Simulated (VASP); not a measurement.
# SnS2 (Berndtite-2T): structure and properties in VASP, part 5 of 5

What structure and properties does PBE + D3(BJ) give SnS2 (Berndtite-2T), and how near are they to the measured ones? The start is a cell from a database of measured crystal structures.

VASP 6.6.1; PBE with D3(BJ); plane waves and PAW (Sn_d, S).

So far, gap on the k-mesh (eV): step 2 (full relaxation (PBE + D3(BJ))) 1.33; step 5 (density of states (PBE + D3(BJ))) 1.28. The relaxed cell has a = 3.666, c = 5.807 Å (conventional setting).

The database entry behind the starting cell differs from later determinations by our own check (c about 0.5 % short), so it need not match the best structure at ambient conditions.

## (9) Band structure (PBE + D3(BJ)), changed input

Levels along the symmetry lines show where the bands peak and cross; KPOINTS_OPT computes them in the converged potential. Some settings are moved from the usual, to see what they do.

Input file INCAR:

```
SYSTEM = SnS2
PREC = Accurate
ENCUT = 400
EDIFF = 1E-06
NELM = 100
ISMEAR = 0
SIGMA = 0.05
LREAL = .FALSE.
ALGO = Normal
GGA = PE
IVDW = 12
NBANDS = 26
LORBIT = 11
LWAVE = .FALSE.
LCHARG = .FALSE.
KPAR = 2
NELECT = 27
```

Input file POSCAR:

```
SnS2
1.0
    3.6656858516      0.0000000000      0.0000000000
   -1.8328429258      3.1745770698      0.0000000000
    0.0000000000      0.0000000000      5.8070659401
Sn S
1 2
Direct
    0.0000000000      0.0000000000      0.0000000000
    0.3333333333      0.6666666667      0.2547193894
    0.6666666667      0.3333333333      0.7452806106
```

Input file KPOINTS:

```
Automatic mesh
0
Gamma
8 8 5
0 0 0
```

Input file KPOINTS_OPT:

```
Line mode
16
Line-mode
Reciprocal
  0.00000000   0.00000000   0.00000000 GAMMA
  0.50000000   0.00000000   0.00000000 M

  0.50000000   0.00000000   0.00000000 M
  0.33333333   0.33333333   0.00000000 K

  0.33333333   0.33333333   0.00000000 K
  0.00000000   0.00000000   0.00000000 GAMMA

  0.00000000   0.00000000   0.00000000 GAMMA
  0.00000000   0.00000000   0.50000000 A

  0.00000000   0.00000000   0.50000000 A
  0.50000000   0.00000000   0.50000000 L

  0.50000000   0.00000000   0.50000000 L
  0.33333333   0.33333333   0.50000000 H

  0.33333333   0.33333333   0.50000000 H
  0.00000000   0.00000000   0.50000000 A

  0.50000000   0.00000000   0.50000000 L
  0.50000000   0.00000000   0.00000000 M

  0.33333333   0.33333333   0.00000000 K
  0.33333333   0.33333333   0.50000000 H
```

Potentials, in the order of the species: Sn_d and S (PBE family, release 64).

The run is started by

```console
$ mpirun -np 2 vasp_std
```

Log:

```text
[... set-up lines as in an earlier step ...]
 entering main loop
       N       E                     dE             d eps       ncg     rms          rms(c)
DAV:   1     0.208108371297E+03    0.20811E+03   -0.10276E+04  2268   0.103E+03
DAV:   2     0.174040789933E+02   -0.19070E+03   -0.17776E+03  2282   0.326E+02
DAV:   3    -0.628771635095E+01   -0.23692E+02   -0.23259E+02  2544   0.951E+01
DAV:   4    -0.708579999814E+01   -0.79808E+00   -0.79660E+00  2540   0.188E+01
DAV:   5    -0.710703215925E+01   -0.21232E-01   -0.21229E-01  2948   0.307E+00BRMIX: very serious problems
 the old and the new charge density differ
 old charge density:    26.00000 new   27.00000
BRMIX: very serious problems
 the old and the new charge density differ
 old charge density:    26.00000 new   27.00000
    0.959E+00
DAV:   6    -0.642507262277E+01    0.68196E+00   -0.13329E+00  3098   0.638E+00    0.682E+00
DAV:   7    -0.640314445802E+01    0.21928E-01   -0.27754E-01  2620   0.233E+00    0.271E+00
DAV:   8    -0.640391794410E+01   -0.77349E-03   -0.15959E-02  2616   0.947E-01    0.506E-01
DAV:   9    -0.640441052505E+01   -0.49258E-03   -0.15602E-03  2412   0.250E-01    0.130E-01
DAV:  10    -0.640449373609E+01   -0.83211E-04   -0.28380E-04  2792   0.964E-02    0.653E-02
DAV:  11    -0.640455863880E+01   -0.64903E-04   -0.55009E-05  2264   0.360E-02    0.207E-02
DAV:  12    -0.640456936497E+01   -0.10726E-04   -0.86582E-06  2492   0.154E-02    0.935E-03
DAV:  13    -0.640457132601E+01   -0.19610E-05   -0.37448E-06  2240   0.101E-02    0.631E-03
DAV:  14    -0.640457139454E+01   -0.68532E-07   -0.67628E-08  1734   0.248E-03
   1 F= -.73909759E+01 E0= -.73900848E+01  d E =-.178203E-02
 Start KPOINTS_OPT (optional k-point list driver)
k-point batch [1-40\144]
       N       E                     dE             ncg
DAV:   1     0.198329480858E+04   -0.22633E+05     2294
DAV:   2    -0.531808812162E+04   -0.73014E+04     2242
DAV:   3    -0.625023045610E+04   -0.93214E+03     2578
DAV:   4    -0.628170247796E+04   -0.31472E+02     2558
DAV:   5    -0.628251860448E+04   -0.81613E+00     2928
DAV:   6    -0.628254013622E+04   -0.21532E-01     2628
DAV:   7    -0.628254131457E+04   -0.11784E-02     3238
DAV:   8    -0.628254132576E+04   -0.11191E-04     2230
DAV:   9    -0.628254132639E+04   -0.62705E-06     2080
[...]
k-point batch [121-144\144]
       N       E                     dE             ncg
DAV:   1     0.990456848401E+04   -0.19562E+05     1334
DAV:   2     0.546597982979E+04   -0.44386E+04     1394
DAV:   3     0.491424572930E+04   -0.55173E+03     1522
DAV:   4     0.489546149423E+04   -0.18784E+02     1554
DAV:   5     0.489494248169E+04   -0.51901E+00     1756
DAV:   6     0.489492902540E+04   -0.13456E-01     1580
DAV:   7     0.489492823190E+04   -0.79350E-03     1918
DAV:   8     0.489492822734E+04   -0.45586E-05     1352
DAV:   9     0.489492822709E+04   -0.25464E-06     1172
```

Wall time 84 s (2 MPI ranks of AMD EPYC 7R43, shared host); peak memory 0.36 GiB; 2.8 min of CPU time.

OUTCAR, selected parts (step 9):

```text
NELECT = 27

 ion  position               nearest neighbor table
   1  0.000  0.000  0.000-   2 2.58   3 2.58   3 2.58   2 2.58   3 2.58   2 2.58
   2  0.333  0.667  0.255-   1 2.58   1 2.58   1 2.58
   3  0.667  0.333  0.745-   1 2.58   1 2.58   1 2.58

 E-fermi :   7.0767

 k-point     1 :       0.0000    0.0000    0.0000
  band No.  band energies     occupation
    ...
     10       4.2103      2.00000
     11       4.4351      2.00000
     12       4.4351      2.00000
     13       4.8918      2.00000
     14       6.5515      2.00000
     15       8.2473      0.00000
     16      10.1903      0.00000
     17      10.1903      0.00000
     18      13.6462      0.00000
     19      14.2286      0.00000
    ...

 Edisp (eV)   -0.98640

  Total      14.13169    14.13169    14.67212     0.00000     0.00000    -0.00000
  in kB     335.04784   335.04784   347.86082     0.00000     0.00000    -0.00000
  external pressure =      339.32 kB  Pullay stress =        0.00 kB

 POSITION                                       TOTAL-FORCE (eV/Angst)
 -----------------------------------------------------------------------------------
      0.00000      0.00000      0.00000        -0.000000      0.000000      0.000000
     -0.00000      2.11638      1.47917         0.000000     -0.000000      1.162648
      1.83284      1.05819      4.32789         0.000000      0.000000     -1.162648
 -----------------------------------------------------------------------------------
    total drift:                               -0.000000      0.000000     -0.000000

  FREE ENERGIE OF THE ION-ELECTRON SYSTEM (eV)
  ---------------------------------------------------
  free  energy   TOTEN  =        -7.3909758562 eV

  energy  without entropy=       -7.3891938256  energy(sigma->0) =       -7.39008484

[... 7 parts as in an earlier step ...]

[... 9 further parts left out ...]
```

The run converged; its settings lie outside those of the reference runs, so its numbers are set aside.

Settings moved from the usual: NELECT = 27.0.

NELECT differs from the neutral count, so the cell is charged against a uniform background: another system, not a numerical setting.

## (10) What came out

| Quantity | Value |
| --- | --- |
| relaxed volume | 22.53 Å³/atom |
| relaxed conventional cell a, b, c | 3.666, 3.666, 5.807 Å; angles 90.0, 90.0, 120.0° |
| space group after relaxing, within 0.02 Å | P-3m1 (No. 164) |
| band gap | 1.29 eV, indirect (least direct gap of that run 1.74 eV) |
| gap among the points of the DOS mesh alone, an upper bound | 1.28 eV |
| highest zone-centre mode | 335 cm⁻¹ |
| bulk modulus (Hill) | 35.6 GPa |
| shear modulus (Hill) | 22.9 GPa |
| Debye temperature from the elastic constants | 264 K |

What this shows: With PBE + D3(BJ), SnS2 (Berndtite-2T) relaxes to 22.53 Å³/atom in space group P-3m1 (held by the symmetry of the run) and has an indirect gap of 1.29 eV. Against the listed cell the volume lies +0.4 % (a +0.7 %, c -1.0 %). Bands along the symmetry lines (PBE + D3(BJ)): On this path the gap is indirect, 1.29 eV, with the valence top between K and Γ and the conduction bottom between L and M. The least direct gap is 1.74 eV. Zone-centre phonons (PBE + D3(BJ)): The highest mode in this list at Γ, 334.7 cm⁻¹, has its largest share on S (65 % of the kinetic energy). Measured elastic constants soften with temperature, which the static lattice leaves out. Spin-orbit coupling is left out, and with elements this heavy it would split and shift bands near the edges, and it can change the kind of a small gap. Modes at Γ alone can't show that the crystal is stable at other wave vectors, and the LO-TO splitting is not included. No search among competing phases was made, and a listed structure need not be the one stable at ambient conditions. All values are for a static lattice at zero temperature.

Comparison with the measured values:

| quantity | measured | PBE with D3(BJ) |
| --- | --- | --- |
| lattice constant a (Å) | 3.65 | 3.666 (+0.4 %) |
| lattice constant c (Å) | 5.9 | 5.807 (-1.6 %) |
| Raman mode, Eg (cm⁻¹) | 205.5 | 207 (+0.7 %) |
| Raman mode, A1g (cm⁻¹) | 315 | 308 (-2.2 %) |
| elastic constant C33 (GPa) | 39 | 29 (-24.5 %) |

Measured values from pmc:9565717 (2022), pmc:6033902 (2018) and arxiv:2207.06488 (2022).

Verdict: The lattice constant a is off by +0.4 %: good agreement. The lattice constant c is off by -1.6 %: fair agreement. The Raman mode is off by +0.7 %: good agreement. The Raman mode is off by -2.2 %: good agreement. The elastic constant C33 is off by -24.5 %: a clear miss. The grades are ours: good and fair within 0.7 and 1.5 % for the lattice constant a, 0.8 and 2 % for the lattice constant c and 3 and 7 % for the Raman mode. For lattice constants and Raman mode the calculation has a static lattice, without zero-point motion or thermal expansion.

[Lines on the potential files, build, host, timing and source positions are cut from VASP's logs without a mark.]

[Logs are printed without paths, hosts, clocks, repeated set-up lines and the standing remarks that a program may print on its own settings, such as how far it seeks lower states.]

[Hosts, paths, dates, database ids (printed as entryN), source tags and the programs' standing remarks are cut or masked in the printed files.]

[A measured line is paired with the nearest computed mode of its activity, which favours agreement.]

[In band tables of VASP the shares of atoms and orbitals are scaled to a sum of 1 inside the atoms' spheres.]
